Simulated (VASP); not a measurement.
# MgAl2Ge2 (P-3m1) in VASP: notebook

MgAl2Ge2 is run at these levels: BLYP, PBEsol, LDA; tasks: single point.

All numbers are computed with VASP 6.6.1; they aren't measurements. Logs are shortened: lines on timing, memory, paths and dates and some standing lists are left out, and cuts for length are marked.

### 1 The cell of the first run

The structure is trigonal, space group P-3m1 (No. 164). The conventional cell has a = 4.094 Å, b = 4.094 Å, c = 6.754 Å, α = 90.00°, β = 90.00°, γ = 120.00°. Mg (site symmetry -3m) has 6 Ge at 2.88 Å and 6 Al at 3.43 Å within 3.8 Å. Within 3.5 Å of Al (site symmetry 3m) lie 4 Ge at 2.51 to 2.63 Å and 3 Al at 2.96 Å and 3 Mg at 3.43 Å. Within 3.3 Å of Ge (site symmetry 3m) lie 4 Al at 2.51 to 2.63 Å and 3 Mg at 2.88 Å.

### 2 Single point, BLYP

INCAR reads:

```
SYSTEM = MgAl2Ge2
  PREC = Accurate
  ENCUT = 600
  EDIFF = 1E-6
  ISMEAR = 1
  SIGMA = 0.1
  LREAL = .FALSE.
  LASPH = .TRUE.
  NELM = 120
  ALGO = Normal
  ISIF = 2
  LWAVE = .FALSE.
  LCHARG = .FALSE.
  GGA = B5
  ALDAX = 1.0
  AGGAX = 1.0
  AGGAC = 1.0
  ALDAC = 0.0
  NBANDS = 26
  GGA_COMPAT = .FALSE.
```

KPOINTS reads:

```
regular mesh
0
G
  7 7 4
  0 0 0
```

POSCAR reads:

```
MgAl2Ge2
1.0
    4.0935563000      0.0000000000      0.0000000000
   -2.0467781500      3.5451237500      0.0000000000
    0.0000000000      0.0000000000      6.7541186000
Mg Al Ge
1 2 2
Direct
    0.0000000000      0.0000000000      0.0000000000
    0.6666666692      0.3333333286      0.3675877605
    0.3333333294      0.6666666685      0.6324122395
    0.6666666692      0.3333333286      0.7569507796
    0.3333333294      0.6666666685      0.2430492204
```

Potentials or basis: VASP PAW PBE potentials, release 64 (Mg, Al, Ge_d).

Command:

```sh
$ cat potpaw_PBE.64/Mg/POTCAR potpaw_PBE.64/Al/POTCAR potpaw_PBE.64/Ge_d/POTCAR > POTCAR
$ mpirun -np 1 vasp_std > vasp.out
```

OUTCAR:

```text
SYSTEM = MgAl2Ge2
   PREC = Accurate
   ENCUT = 600
   EDIFF = 1E-6
   ISMEAR = 1
   LREAL = .FALSE.
   LASPH = .TRUE.
   NELM = 120
   ISIF = 2
   GGA = B5

 ion  position               nearest neighbor table
   1  0.000  0.000  0.000-   4 2.88   5 2.88   5 2.88   4 2.88   5 2.88   4 2.88   2 3.43   3 3.43
                             3 3.43   2 3.43   3 3.43   2 3.43
   2  0.667  0.333  0.368-   5 2.51   5 2.51   5 2.51   4 2.63   3 2.96   3 2.96   3 2.96   1 3.43
                             1 3.43   1 3.43
   3  0.333  0.667  0.632-   4 2.51   4 2.51   4 2.51   5 2.63   2 2.96   2 2.96   2 2.96   1 3.43
                             1 3.43   1 3.43
   4  0.667  0.333  0.757-   3 2.51   3 2.51   3 2.51   2 2.63   1 2.88   1 2.88   1 2.88
   5  0.333  0.667  0.243-   2 2.51   2 2.51   2 2.51   3 2.63   1 2.88   1 2.88   1 2.88

  LATTYP: Found a hexagonal cell.
 ALAT       =     4.0935563000
 C/A-ratio  =     1.6499391006

  Lattice vectors:

 A1 = (   4.0935563000,   0.0000000000,   0.0000000000)
 A2 = (  -2.0467781500,   3.5451237500,   0.0000000000)
 A3 = (   0.0000000000,   0.0000000000,   6.7541186000)

Analysis of symmetry for initial positions (statically):
=====================================================================
 Subroutine PRICEL returns:
 Original cell was already a primitive cell.

 Routine SETGRP: Setting up the symmetry group for a
 hexagonal supercell.

 Subroutine GETGRP returns: Found 12 space group operations
 (whereof 12 operations were pure point group operations)
 out of a pool of 24 trial point group operations.

The static configuration has the point symmetry D_3d.

Analysis of symmetry for dynamics (positions and initial velocities):
=====================================================================
 Subroutine PRICEL returns:
 Original cell was already a primitive cell.

 Routine SETGRP: Setting up the symmetry group for a
 hexagonal supercell.

 Subroutine GETGRP returns: Found 12 space group operations
 (whereof 12 operations were pure point group operations)
 out of a pool of 24 trial point group operations.

The dynamic configuration has the point symmetry D_3d.

 Subroutine INISYM returns: Found 12 space group operations
 (whereof 12 operations are pure point group operations),
 and found     1 'primitive' translations

----------------------------------------------------------------------------------------

                                     Primitive cell

  volume of cell :      98.0169

  direct lattice vectors                    reciprocal lattice vectors
     4.093556300  0.000000000  0.000000000     0.244286368  0.141038800  0.000000000
    -2.046778150  3.545123750  0.000000000     0.000000000  0.282077600  0.000000000
     0.000000000  0.000000000  6.754118600     0.000000000  0.000000000  0.148057809

  length of vectors
     4.093556300  4.093556302  6.754118600     0.282077600  0.282077600  0.148057809

  position of ions in fractional coordinates (direct lattice)
     0.000000000  0.000000000  0.000000000
     0.666666669  0.333333329  0.367587761
     0.333333329  0.666666668  0.632412239
     0.666666669  0.333333329  0.756950780
     0.333333329  0.666666668  0.243049220

  ion indices of the primitive-cell ions
   primitive index   ion index
                 1           1
                 2           2
                 3           3
                 4           4
                 5           5

----------------------------------------------------------------------------------------

 KPOINTS: regular mesh

Automatic generation of k-mesh.
 Grid dimensions read from file:
 generate k-points for:    7    7    4

 Generating k-lattice:

  Cartesian coordinates                     Fractional coordinates (reciprocal lattice)
     0.034898053  0.020148400  0.000000000     0.142857143  0.000000000  0.000000000
     0.000000000  0.040296800  0.000000000     0.000000000  0.142857143  0.000000000
     0.000000000  0.000000000  0.037014452     0.000000000  0.000000000  0.250000000

  Length of vectors
     0.040296800  0.040296800  0.037014452

  Shift w.r.t. Gamma in fractional coordinates (k-lattice)
     0.000000000  0.000000000  0.000000000

 Subroutine IBZKPT returns following result:
 ===========================================

 Found     28 irreducible k-points:

 Following reciprocal coordinates:
            Coordinates               Weight
  0.000000  0.000000  0.000000      1.000000
  0.142857  0.000000  0.000000      6.000000
  0.285714  0.000000  0.000000      6.000000
  0.428571  0.000000  0.000000      6.000000
  0.142857  0.142857  0.000000      6.000000
  0.285714  0.142857  0.000000     12.000000
[... 16 lines left out ...]
  0.285714  0.000000  0.500000      6.000000
  0.428571  0.000000  0.500000      6.000000
 [... further k-points ...]
   k-points           NKPTS =     28   k-points in BZ     NKDIM =     28   number of bands    NBANDS=     26
   number of dos      NEDOS =    301   number of ions     NIONS =      5
   total plane-waves  NPLWV =  69984
   dimension x,y,z NGX =    36 NGY =   36 NGZ =   54
   dimension x,y,z NGXF=    72 NGYF=   72 NGZF=  108
   ions per type =               1   2   2
   NGX,Y,Z   is equivalent  to a cutoff of  14.62, 14.62, 13.29 a.u.
   NGXF,Y,Z  is equivalent  to a cutoff of  29.24, 29.24, 26.58 a.u.
 SYSTEM =  MgAl2Ge2
   PREC   = accura    normal or accurate (medium, high low for compatibility)
   ISTART =      0    job   : 0-new  1-cont  2-samecut
   ICHARG =      2    charge: 1-file 2-atom 10-const
   ISPIN  =      1    spin polarized calculation?
   LNONCOLLINEAR =      F non collinear calculations
   LSORBIT =      F    spin-orbit coupling
   LASPH  =      T    aspherical Exc in radial PAW
   ENCUT  =  600.0 eV  44.10 Ry    6.64 a.u.   8.18  8.18 13.49*2*pi/ulx,y,z
   NELM   =    120;   NELMIN=  2; NELMDL= -5     # of ELM steps
   EDIFF  = 0.1E-05   stopping-criterion for ELM
   LREAL  =      F    real-space projection
[... 7 lines left out ...]
   TEBEG  =    0.0;   TEEND  =   0.0 temperature during run
   PSTRESS=    0.0 pullay stress
   NELECT =      36.0000    total number of electrons
   NUPDOWN=      -1.0000    fix difference up-down
   EMIN   =  10.00;   EMAX   =-10.00  energy-range for DOS
   EFERMI =   0.00;   METHOD = LEGACY
   ISMEAR =     1;   SIGMA  =   0.10  broadening in eV -4-tet -1-fermi 0-gaus
   EFERMI_NEDOS =   21; number of points for ismear=-14 and -15
   IALGO  =     38    algorithm
   IMIX   =      4    mixing-type and parameters
     AMIX     =   0.40;   BMIX     =  1.00
     AMIX_MAG =   1.60;   BMIX_MAG =  1.00
  volume/ion in A,a.u.               =      19.60       132.29
  Fermi-wavevector in a.u.,A,eV,Ry     =   1.172399  2.215513 18.701467  1.374519
  Thomas-Fermi vector in A             =   2.308828
   LORBIT       =      0    0 simple, 1 ext, 2 COOP (PROOUT), +10 PAW based schemes
   GGA     = B5    functional components
   LHFCALC =     F    Hartree Fock is set to
   AEXX    =    0.0000 exact exchange contribution
   IVDW    =     0    specifies the selected vdW correction
   LEPSILON=     F    determine dielectric tensor
   LRPA    =     F    only Hartree local field effects (RPA)
 non-spin polarized calculation
 Methfessel and Paxton  Order N= 1 SIGMA  =   0.10
  energy-cutoff  :      600.00
  volume of cell :       98.02
 maximum number of plane-waves:      3297
 NGX is ok and might be reduce to    36
   NGX = 17   NGY = 17   NGZ = 27

 number of electron      36.0000010 magnetization

 Free energy of the ion-electron system (eV)
  ---------------------------------------------------
  ext. energy  EPLUGINS =         0.00000000
  ---------------------------------------------------
  free energy    TOTEN  =       -14.53858875 eV

  energy without entropy =      -14.53789749  energy(sigma->0) =      -14.53835833

 E-fermi :   6.2863     XC(G=0):  -9.2520

 val. band max:        6.2633289153   @ k =   0.4286   0.0000   0.0000
 cond. band min:       6.2896560599   @ k =   0.0000   0.0000   0.0000
 fundamental gap:      0.0263271446
 Fermi energy:         6.2862658028

 k-point     1 :       0.0000    0.0000    0.0000
  band No.  band energies     occupation
      1     -17.8471      2.00000
      2     -17.8464      2.00000
      3     -17.8438      2.00000
      4     -17.8438      2.00000
      5     -17.8412      2.00000
      6     -17.8412      2.00000
[... 18 lines left out ...]
     25      10.0693      0.00000
     26      11.9071      0.00000

 k-point     2 :       0.1429    0.0000    0.0000
  band No.  band energies     occupation
      1     -17.8465      2.00000
      2     -17.8461      2.00000
      3     -17.8438      2.00000
      4     -17.8437      2.00000
      5     -17.8417      2.00000
      6     -17.8408      2.00000
[... 18 lines left out ...]
     25      10.1800      0.00000
     26      11.1761      0.00000

 k-point     3 :       0.2857    0.0000    0.0000
  band No.  band energies     occupation
      1     -17.8467      2.00000
      2     -17.8449      2.00000
      3     -17.8435      2.00000
      4     -17.8432      2.00000
      5     -17.8425      2.00000
      6     -17.8398      2.00000
[... 18 lines left out ...]
     25      11.5030      0.00000
     26      11.6454      0.00000

 k-point     4 :       0.4286    0.0000    0.0000
  band No.  band energies     occupation
      1     -17.8476      2.00000
      2     -17.8439      2.00000
      3     -17.8434      2.00000
      4     -17.8432      2.00000
      5     -17.8422      2.00000
      6     -17.8392      2.00000
[... 18 lines left out ...]
     25      12.5871      0.00000
     26      13.1489      0.00000
[... 496 lines left out ...]
      1     -17.8466      2.00000
      2     -17.8464      2.00000
      3     -17.8434      2.00000
      4     -17.8433      2.00000
      5     -17.8416      2.00000
      6     -17.8411      2.00000
[... 18 lines left out ...]
     25      11.0792      0.00000
     26      11.6433      0.00000

 k-point    23 :       0.2857    0.0000    0.5000
  band No.  band energies     occupation
      1     -17.8471      2.00000
      2     -17.8455      2.00000
      3     -17.8434      2.00000
      4     -17.8425      2.00000
      5     -17.8412      2.00000
      6     -17.8408      2.00000
[... 18 lines left out ...]
     25      11.7981      0.00000
     26      12.3721      0.00000

 k-point    24 :       0.4286    0.0000    0.5000
  band No.  band energies     occupation
      1     -17.8476      2.00000
      2     -17.8455      2.00000
      3     -17.8435      2.00000
      4     -17.8419      2.00000
      5     -17.8406      2.00000
      6     -17.8401      2.00000
[... 18 lines left out ...]
     25      12.5195      0.00000
     26      13.1103      0.00000

 [... further k-points ...]

------------------------ aborting loop because EDIFF is reached ----------------------------------------

  FORCE on cell =-STRESS in cart. coord.  units (eV):
  Direction    XX          YY          ZZ          XY          YZ          ZX
  --------------------------------------------------------------------------------------
  -------------------------------------------------------------------------------------
  Total        2.8727571      2.8727571      2.8916652     -0.0000000     -0.0000000     -0.0000000
  in kB       46.9578967     46.9578968     47.2669681     -0.0000000     -0.0000000     -0.0000000
  external PRESSURE =      47.0609205 kB  Pullay stress =       0.0000000 kB

 VOLUME and BASIS-vectors are now :
 -----------------------------------------------------------------------------
  energy-cutoff  :      600.00
  volume of cell :       98.02
      direct lattice vectors                 reciprocal lattice vectors
     4.093556300  0.000000000  0.000000000     0.244286368  0.141038800  0.000000000
    -2.046778150  3.545123750  0.000000000     0.000000000  0.282077600  0.000000000
     0.000000000  0.000000000  6.754118600     0.000000000  0.000000000  0.148057809

 POSITION                                       TOTAL-FORCE (eV/Angst)
 -----------------------------------------------------------------------------------
      0.00000      0.00000      0.00000         0.000000      0.000000      0.000000
      2.04678      1.18171      2.48273         0.000000     -0.000000     -0.053276
     -0.00000      2.36342      4.27139         0.000000      0.000000      0.053276
      2.04678      1.18171      5.11254         0.000000      0.000000      0.219106
     -0.00000      2.36342      1.64158        -0.000000     -0.000000     -0.219106
 -----------------------------------------------------------------------------------
    total drift:                               -0.000000      0.000006      0.000000

  FREE ENERGIE OF THE ION-ELECTRON SYSTEM (eV)
  ---------------------------------------------------
  free  energy   TOTEN  =       -14.5385887515 eV

  energy  without entropy=      -14.5378974904  energy(sigma->0) =      -14.53835833
```

It took 1.8 min on 1 thread of Intel Xeon (Emerald Rapids), shared host; peak memory 0.3 GiB.

Results:

| Quantity | Value |
| --- | --- |
| Free energy | -14.5386 eV |
| Pressure | 4.7 GPa |
| Largest force | 0.219 eV/Å |
| Band gap on the k mesh | zero (bands 18 and 19 overlap by 0.15 eV) |

Forces on the atoms (eV/Å):
```
Mg   0.000  0.000  0.000
Al   0.000  0.000 -0.053
Al   0.000  0.000  0.053
Ge   0.000  0.000  0.219
Ge   0.000  0.000 -0.219
```

Levels at points of the mesh, in eV from the Fermi level:
```csv
k point,band 14,band 15,band 16,band 17,band 18,band 19,band 20,band 21,band 22,band 23
"(0.00, 0.00, 0.00)",-1.32,-1.32,0.00,0.12,0.12,0.65,2.04,2.62,2.62,3.04
"(0.00, 0.00, 0.50)",-3.21,-1.10,-1.10,-0.23,-0.23,0.68,1.89,2.89,2.89,2.93
```

Caveat: the cell stands under pressure; the PAW data sets were made with another functional, which shifts forces and pressure a little.

### 3 Single point, PBEsol

INCAR reads:

```
PREC     = Accurate       # precision mode
ENCUT    = 600            # plane-wave cutoff, eV
EDIFF    = 1E-6           # SCF threshold, eV
ISMEAR   = 1              # smearing method
SIGMA    = 0.1            # smearing width, eV
LREAL    = False          # projectors in reciprocal space
LASPH    = True           # aspherical terms in the spheres
NELM     = 120            # most SCF steps
ALGO     = Normal         # electronic algorithm
ISIF     = 2              # what is computed and relaxed
LWAVE    = False          # write WAVECAR
LCHARG   = False          # write CHGCAR
GGA      = PS             # functional
NBANDS   = 26             # bands
GGA_COMPAT= False
```

KPOINTS reads:

```
regular mesh
0
Gamma
  7 7 4
```

POSCAR is that of step 2.

Potentials or basis: VASP PAW PBE potentials, release 64 (Mg, Al, Ge_d).

Command:

```sh
$ cat potpaw_PBE.64/Mg/POTCAR potpaw_PBE.64/Al/POTCAR potpaw_PBE.64/Ge_d/POTCAR > POTCAR
$ mpirun -np 1 vasp_std > vasp.out
```

Run time: 72 s. Hardware: 1 thread of Intel Xeon (Emerald Rapids), shared host; peak memory 0.3 GiB.

It converged, with:

* Free energy: -20.2620 eV
* Pressure: 0.0 GPa
* Largest force: 0.227 eV/Å
* Band gap on the k mesh: zero (bands 18 and 19 overlap by 0.34 eV)

Forces in eV/Å, atoms in the order of the input:
```
Mg   0.000  0.000  0.000
Al   0.000  0.000  0.010
Al   0.000  0.000 -0.010
Ge   0.000  0.000  0.227
Ge   0.000  0.000 -0.227
```

Stress tensor (GPa, compression positive):
```
 0.26  0.00  0.00
 0.00  0.26  0.00
 0.00  0.00 -0.56
```

Levels at points of the mesh, in eV from the Fermi level:
```
           k point  band 16  band 17  band 18  band 19  band 20  band 21
(0.00, 0.00, 0.00)     0.03     0.20     0.20     0.79     2.05     2.56
(0.00, 0.00, 0.50)    -1.03    -0.17    -0.17     0.82     1.83     2.79
```

Caveat: the PAW data sets were made with another functional, which shifts forces and pressure a little.

### 4 Single point, LDA

INCAR reads:

```
SYSTEM = MgAl2Ge2
PREC = Accurate
ENCUT = 600
EDIFF = 1E-6
ISMEAR = 1
SIGMA = 0.1
LREAL = .False.
LASPH = .True.
NELM = 120
ALGO = Normal
ISIF = 2
LWAVE = .False.
LCHARG = .False.
NBANDS = 26
GGA_COMPAT = .False.
```

KPOINTS reads:

```
regular mesh
0
Gamma
  7 7 4
  0 0 0
```

POSCAR is that of step 3.

Potentials or basis: VASP PAW LDA potentials, release 64 (Mg, Al, Ge_d).

Command:

```sh
$ cat potpaw_LDA.64/Mg/POTCAR potpaw_LDA.64/Al/POTCAR potpaw_LDA.64/Ge_d/POTCAR > POTCAR
$ mpirun -np 1 vasp_std > vasp.out
```

It took 68 s on 1 thread of Intel Xeon (Emerald Rapids), shared host; peak memory 0.26 GiB.

Results (log left out):

```
Free energy            : -21.2527 eV
Pressure               : -2.1 GPa
Largest force          : 0.151 eV/Å
Band gap on the k mesh : zero (bands 18 and 19 overlap by 0.33 eV)
```

Forces in eV/Å, atoms in the order of the input:
```
Mg   0.000  0.000  0.000
Al   0.000  0.000 -0.008
Al   0.000  0.000  0.008
Ge   0.000  0.000  0.151
Ge   0.000  0.000 -0.151
```

Stress tensor (GPa, compression positive):
```
-1.90  0.00  0.00
 0.00 -1.90  0.00
 0.00  0.00 -2.39
```

Levels at points of the mesh, in eV from the Fermi level:
```
           k point  band 15  band 16  band 17  band 18  band 19  band 20  band 21  band 22
(0.00, 0.00, 0.00)    -1.25     0.02     0.20     0.20     0.73     1.96     2.57     2.57
(0.00, 0.00, 0.50)    -1.02    -1.02    -0.16    -0.16     0.73     1.81     2.82     2.82
```

### 5 Summary

| level | potentials or basis | gap on the mesh (eV) | pressure (GPa) | largest force (eV/Å) |
| --- | --- | --- | --- | --- |
| BLYP | VASP PAW PBE potentials, release 64 (Mg, Al, Ge_d) | none | 4.7 | 0.22 |
| PBEsol | VASP PAW PBE potentials, release 64 (Mg, Al, Ge_d) | none | 0.0 | 0.23 |
| LDA | VASP PAW LDA potentials, release 64 (Mg, Al, Ge_d) | none | -2.1 | 0.15 |

Alike in all rows: task single point; no spin polarisation; cell as given; k mesh 7 × 7 × 4; cutoff (eV) 600; smearing methfessel-paxton 0.1 eV.

Caveats: the PAW data sets were made with another functional, which shifts forces and pressure a little (at least some runs); the cell stands under pressure (at least some runs).

Total energies depend on the potentials used, so only differences within one code and one set of settings carry meaning.

The gap in the log of VASP goes by the Fermi energy; the results here count the filled bands.